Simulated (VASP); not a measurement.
# Ca3AsP (Pm-3m) in VASP: a series of runs, part 2 of 3

VASP 6.6.1.

### 3 Single point, PBE

Input file INCAR:

```
PREC = Accurate
ENCUT = 500
EDIFF = 1E-6
ISMEAR = 0
SIGMA = 0.1
LREAL = False
LASPH = True
NELM = 120
ALGO = Normal
ISIF = 2
LWAVE = False
LCHARG = False
GGA = PE
NBANDS = 28
GGA_COMPAT = False
```

Input file KPOINTS:

```
Automatic mesh
0
Gamma
  1 1 1
```

Input file POSCAR:

```
Ca3AsP
1.0
    5.3338990000      0.0000000000      0.0000000000
    0.0000000000      5.3338990000      0.0000000000
    0.0000000000      0.0000000000      5.3338990000
Ca P As
3 1 1
Direct
    0.0000000000      0.5000000000      0.5000000000
    0.5000000000      0.0000000000      0.5000000000
    0.5000000000      0.5000000000      0.0000000000
    0.5000000000      0.5000000000      0.5000000000
    0.0000000000      0.0000000000      0.0000000000
```

Potentials or basis: VASP PAW PBE potentials, release 64 (Ca_sv, P, As).

Command:

```console
$ cat potpaw_PBE.64/Ca_sv/POTCAR potpaw_PBE.64/P/POTCAR potpaw_PBE.64/As/POTCAR > POTCAR
$ mpirun -np 1 vasp_gam > vasp.out
```

OUTCAR:

```text
PREC = Accurate
   ENCUT = 500
   EDIFF = 1E-6
   ISMEAR = 0
   LREAL = False
   LASPH = True
   NELM = 120
   ISIF = 2
   GGA = PE

 ion  position               nearest neighbor table
   1  0.000  0.500  0.500-   4 2.67   4 2.67
   2  0.500  0.000  0.500-   4 2.67   4 2.67
   3  0.500  0.500  0.000-   4 2.67   4 2.67
   4  0.500  0.500  0.500-   1 2.67   2 2.67   3 2.67   3 2.67   2 2.67   1 2.67
   5  0.000  0.000  0.000-

  LATTYP: Found a simple cubic cell.
 ALAT       =     5.3338990000

  Lattice vectors:

 A1 = (   5.3338990000,   0.0000000000,   0.0000000000)
 A2 = (   0.0000000000,   5.3338990000,   0.0000000000)
 A3 = (   0.0000000000,   0.0000000000,   5.3338990000)

Analysis of symmetry for initial positions (statically):
=====================================================================
 Subroutine PRICEL returns:
 Original cell was already a primitive cell.

 Routine SETGRP: Setting up the symmetry group for a
 simple cubic supercell.

 Subroutine GETGRP returns: Found 48 space group operations
 (whereof 48 operations were pure point group operations)
 out of a pool of 48 trial point group operations.

The static configuration has the point symmetry O_h .

Analysis of symmetry for dynamics (positions and initial velocities):
=====================================================================
 Subroutine PRICEL returns:
 Original cell was already a primitive cell.

 Routine SETGRP: Setting up the symmetry group for a
 simple cubic supercell.

 Subroutine GETGRP returns: Found 48 space group operations
 (whereof 48 operations were pure point group operations)
 out of a pool of 48 trial point group operations.

The dynamic configuration has the point symmetry O_h .

 Subroutine INISYM returns: Found 48 space group operations
 (whereof 48 operations are pure point group operations),
 and found     1 'primitive' translations

----------------------------------------------------------------------------------------

                                     Primitive cell

  volume of cell :     151.7520

  direct lattice vectors                    reciprocal lattice vectors
     5.333899000  0.000000000  0.000000000     0.187480115  0.000000000  0.000000000
     0.000000000  5.333899000  0.000000000     0.000000000  0.187480115  0.000000000
     0.000000000  0.000000000  5.333899000     0.000000000  0.000000000  0.187480115

  length of vectors
     5.333899000  5.333899000  5.333899000     0.187480115  0.187480115  0.187480115

  position of ions in fractional coordinates (direct lattice)
     0.000000000  0.500000000  0.500000000
     0.500000000  0.000000000  0.500000000
     0.500000000  0.500000000  0.000000000
     0.500000000  0.500000000  0.500000000
     0.000000000  0.000000000  0.000000000

  ion indices of the primitive-cell ions
   primitive index   ion index
                 1           1
                 2           2
                 3           3
                 4           4
                 5           5

----------------------------------------------------------------------------------------

 KPOINTS: Automatic mesh

Automatic generation of k-mesh.
 Grid dimensions read from file:
 generate k-points for:    1    1    1

 Generating k-lattice:

  Cartesian coordinates                     Fractional coordinates (reciprocal lattice)
     0.187480115  0.000000000  0.000000000     1.000000000  0.000000000  0.000000000
     0.000000000  0.187480115  0.000000000     0.000000000  1.000000000  0.000000000
     0.000000000  0.000000000  0.187480115     0.000000000  0.000000000  1.000000000

  Length of vectors
     0.187480115  0.187480115  0.187480115

  Shift w.r.t. Gamma in fractional coordinates (k-lattice)
     0.000000000  0.000000000  0.000000000

 Subroutine IBZKPT returns following result:
 ===========================================

 Found      1 irreducible k-points:

 Following reciprocal coordinates:
            Coordinates               Weight
  0.000000  0.000000  0.000000      1.000000
   k-points           NKPTS =      1   k-points in BZ     NKDIM =      1   number of bands    NBANDS=     28
   number of dos      NEDOS =    301   number of ions     NIONS =      5
   total plane-waves  NPLWV =  64000
   dimension x,y,z NGX =    40 NGY =   40 NGZ =   40
   dimension x,y,z NGXF=    80 NGYF=   80 NGZF=   80
   ions per type =               3   1   1
   NGX,Y,Z   is equivalent  to a cutoff of  12.47, 12.47, 12.47 a.u.
   NGXF,Y,Z  is equivalent  to a cutoff of  24.93, 24.93, 24.93 a.u.
 SYSTEM =  unknown system
   PREC   = accura    normal or accurate (medium, high low for compatibility)
   ISTART =      0    job   : 0-new  1-cont  2-samecut
   ICHARG =      2    charge: 1-file 2-atom 10-const
   ISPIN  =      1    spin polarized calculation?
   LNONCOLLINEAR =      F non collinear calculations
   LSORBIT =      F    spin-orbit coupling
   LASPH  =      T    aspherical Exc in radial PAW
   ENCUT  =  500.0 eV  36.75 Ry    6.06 a.u.   9.72  9.72  9.72*2*pi/ulx,y,z
   NELM   =    120;   NELMIN=  2; NELMDL= -5     # of ELM steps
   EDIFF  = 0.1E-05   stopping-criterion for ELM
   LREAL  =      F    real-space projection
   EDIFFG = 0.1E-04   stopping-criterion for IOM
   NSW    =      0    number of steps for IOM
   IBRION =     -1    ionic relax: 0-MD 1-quasi-New 2-CG
   NFREE  =      0    steps in history (QN), initial steepest desc. (CG)
   ISIF   =      2    stress and relaxation
   ISYM   =      2    0-nonsym 1-usesym 2-fastsym
   POTIM  = 0.5000    time-step for ionic-motion
   TEBEG  =    0.0;   TEEND  =   0.0 temperature during run
   PSTRESS=    0.0 pullay stress
   NELECT =      40.0000    total number of electrons
   NUPDOWN=      -1.0000    fix difference up-down
   EMIN   =  10.00;   EMAX   =-10.00  energy-range for DOS
   EFERMI =   0.00;   METHOD = LEGACY
   ISMEAR =     0;   SIGMA  =   0.10  broadening in eV -4-tet -1-fermi 0-gaus
   EFERMI_NEDOS =   21; number of points for ismear=-14 and -15
   IALGO  =     38    algorithm
   IMIX   =      4    mixing-type and parameters
     AMIX     =   0.40;   BMIX     =  1.00
     AMIX_MAG =   1.60;   BMIX_MAG =  1.00
  volume/ion in A,a.u.               =      30.35       204.81
  Fermi-wavevector in a.u.,A,eV,Ry     =   1.049663  1.983576 14.990806  1.101793
  Thomas-Fermi vector in A             =   2.184635
   LORBIT       =      0    0 simple, 1 ext, 2 COOP (PROOUT), +10 PAW based schemes
   GGA     = PE    functional components
   LHFCALC =     F    Hartree Fock is set to
   AEXX    =    0.0000 exact exchange contribution
   IVDW    =     0    specifies the selected vdW correction
   LEPSILON=     F    determine dielectric tensor
   LRPA    =     F    only Hartree local field effects (RPA)
 non-spin polarized calculation
 Gauss-broadening in eV      SIGMA  =   0.10
  energy-cutoff  :      500.00
  volume of cell :      151.75
 maximum number of plane-waves:      1944
 NGX is ok and might be reduce to    40
   NGX = 19   NGY = 19   NGZ = 19

 number of electron      39.9999982 magnetization

 Free energy of the ion-electron system (eV)
  ---------------------------------------------------
  ext. energy  EPLUGINS =         0.00000000
  ---------------------------------------------------
  free energy    TOTEN  =        -9.87355679 eV

  energy without entropy =       -9.71920749  energy(sigma->0) =       -9.79638214

 E-fermi :   3.0269     XC(G=0):  -8.4799

 val. band max:        2.9963971721   @ k =   0.0000   0.0000   0.0000
 cond. band min:       3.3564238348   @ k =   0.0000   0.0000   0.0000
 fundamental gap:      0.3600266627
 Fermi energy:         3.0268654307

 k-point     1 :       0.0000    0.0000    0.0000
  band No.  band energies     occupation
      1     -38.9565      2.00000
      2     -38.9324      2.00000
      3     -38.9324      2.00000
      4     -20.0330      2.00000
      5     -20.0330      2.00000
      6     -20.0330      2.00000
[... 20 lines left out ...]
     27       5.9563      0.00000
     28       5.9563      0.00000

------------------------ aborting loop because EDIFF is reached ----------------------------------------

  FORCE on cell =-STRESS in cart. coord.  units (eV):
  Direction    XX          YY          ZZ          XY          YZ          ZX
  --------------------------------------------------------------------------------------
  -------------------------------------------------------------------------------------
  Total       17.2835369     17.2835369     17.2835369      0.0000000      0.0000000      0.0000000
  in kB      182.4772973    182.4772973    182.4772973      0.0000000      0.0000000      0.0000000
  external PRESSURE =     182.4772973 kB  Pullay stress =       0.0000000 kB

 VOLUME and BASIS-vectors are now :
 -----------------------------------------------------------------------------
  energy-cutoff  :      500.00
  volume of cell :      151.75
      direct lattice vectors                 reciprocal lattice vectors
     5.333899000  0.000000000  0.000000000     0.187480115  0.000000000  0.000000000
     0.000000000  5.333899000  0.000000000     0.000000000  0.187480115  0.000000000
     0.000000000  0.000000000  5.333899000     0.000000000  0.000000000  0.187480115

 POSITION                                       TOTAL-FORCE (eV/Angst)
 -----------------------------------------------------------------------------------
      0.00000      2.66695      2.66695         0.000000      0.000000      0.000000
      2.66695      0.00000      2.66695         0.000000      0.000000      0.000000
      2.66695      2.66695      0.00000         0.000000      0.000000      0.000000
      2.66695      2.66695      2.66695         0.000000      0.000000      0.000000
      0.00000      0.00000      0.00000         0.000000      0.000000      0.000000
 -----------------------------------------------------------------------------------
    total drift:                               -0.000000     -0.000000     -0.000000

  FREE ENERGIE OF THE ION-ELECTRON SYSTEM (eV)
  ---------------------------------------------------
  free  energy   TOTEN  =        -9.8735567863 eV

  energy  without entropy=       -9.7192074920  energy(sigma->0) =       -9.79638214
```

OSZICAR:

```text
N       E                     dE             d eps       ncg     rms          rms(c)
DAV:   1     0.527706074163E+03    0.52771E+03   -0.19454E+04    56   0.134E+03
DAV:   2     0.422825111223E+02   -0.48542E+03   -0.47353E+03    68   0.395E+02
DAV:   3    -0.864301410891E+01   -0.50926E+02   -0.48183E+02   104   0.103E+02
[... 13 lines left out ...]
DAV:  17    -0.987359457572E+01    0.24724E-05   -0.22918E-05    68   0.172E-02    0.136E-01
DAV:  18    -0.987357772112E+01    0.16855E-04   -0.17530E-05    56   0.125E-02    0.101E-01
DAV:  19    -0.987355856732E+01    0.19154E-04   -0.66672E-05    48   0.245E-02    0.397E-02
DAV:  20    -0.987355706376E+01    0.15036E-05   -0.10169E-05    56   0.121E-02    0.504E-02
DAV:  21    -0.987355678633E+01    0.27743E-06   -0.29972E-06    52   0.781E-03
   1 F= -.98735568E+01 E0= -.97963821E+01  d E =-.154349E+00
```

stdout:

```text
POSCAR found type information on POSCAR CaP As
 POSCAR found :  3 types and       5 ions
 scaLAPACK will be used
 LDA part: xc-table for (Slater+PW92), standard interpolation
 POSCAR, INCAR and KPOINTS ok, starting setup
 FFT: planning ... GRIDC
 FFT: planning ... GRID_SOFT
 FFT: planning ... GRID
 WAVECAR not read
 entering main loop
```

It took 15 s on 1 thread of Intel Xeon Platinum 8375C at 2.90GHz (Ice Lake), shared host; peak memory 0.23 GiB.

Results:

- Free energy: -9.8736 eV
- Pressure: 18.2 GPa
- Band gap on the k mesh: zero (filled and empty bands touch)

Caveat: the k points lie up to 1.18 Å⁻¹ apart, too coarse for converged energies, forces and pressures; semilocal functionals underestimate gaps, and a narrow one can read as zero.

[end of part 2 of 3]

The gap in the log of VASP goes by the Fermi energy; the results here count the filled bands.